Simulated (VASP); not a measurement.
Set up this calculation in VASP 6.6.1, as the native input.

```
Task                   : relaxation of cell and atoms
Functional             : PBE
Potentials or basis    : VASP PAW PBE potentials, release 64 (La, Ge, Pt)
Cutoff                 : 300 eV
k mesh                 : 6 × 6 × 6
Occupations            : methfessel-paxton, width 0.1 eV
Spin                   : no spin polarisation
Further INCAR settings : ALGO = Normal; EDIFF = 1e-06; IBRION = 2; EDIFFG = -0.01; NSW = 90; ISIF = 3
```

The structure of LaGePt lies in POSCAR:

```
LaGePt
1.0
   -2.1397203700      2.1397203700      7.5413290600
    2.1397203700     -2.1397203700      7.5413290600
    2.1397203700      2.1397203700     -7.5413290600
La Ge Pt
2 2 2
Direct
    0.4998849700      0.9998849700      0.5000000000
    0.7498849700      0.7498849700      0.0000000000
    0.9191414500      0.4191414500      0.5000000000
    0.1691414500      0.1691414500      0.0000000000
    0.0849725800      0.5849725800      0.5000000000
    0.3349725800      0.3349725800      0.0000000000
```

The cell is a database's computed one.

One way to write it, as run:

INCAR

```
SYSTEM = LaGePt
PREC     = Accurate       ! precision mode
ENCUT    = 300            ! plane-wave cutoff, eV
EDIFF    = 1E-6           ! SCF threshold, eV
ISMEAR   = 1              ! smearing method
SIGMA    = 0.1            ! smearing width, eV
LREAL    = .False.        ! projectors in reciprocal space
LASPH    = .True.         ! aspherical terms in the spheres
NELM     = 80             ! most SCF steps
ALGO     = Normal         ! electronic algorithm
ISIF     = 3              ! what is computed and relaxed
LWAVE    = .False.        ! write WAVECAR
LCHARG   = .False.        ! write CHGCAR
GGA      = PE             ! functional
IBRION   = 2              ! ionic algorithm
NSW      = 90             ! ionic steps
EDIFFG   = -0.01          ! ionic threshold
KPAR     = 2
```

KPOINTS

```
regular mesh
0
Gamma
  6 6 6
  0 0 0
```

Potentials or basis: VASP PAW PBE potentials, release 64 (La, Ge, Pt).

Run with:

```console
$ cat potpaw_PBE.64/La/POTCAR potpaw_PBE.64/Ge/POTCAR potpaw_PBE.64/Pt/POTCAR > POTCAR
$ mpirun -np 2 vasp_std > vasp.out
```

Results of the run:

- Relaxed volume: 23.28 Å³/atom
- Relaxed cell: a = 8.182 Å, b = 8.182 Å, c = 8.182 Å, α = 149.62°, β = 149.62°, γ = 43.49°
- Space group after relaxing (to 0.05 Å): I4_1md (No. 109)
- Energy gained by relaxing: 1.3 meV/atom
- Ionic steps: 7
- Pressure after relaxing: 0.0 GPa
- Largest force after relaxing: 0.004 eV/Å
- Band gap on the k mesh: none (metal or under the smearing width)

Wall time 3.3 min on 2 MPI ranks on Intel(R) Xeon(R) 6975P-C (Granite Rapids) (shared host), peak memory 0.37 GiB a rank.
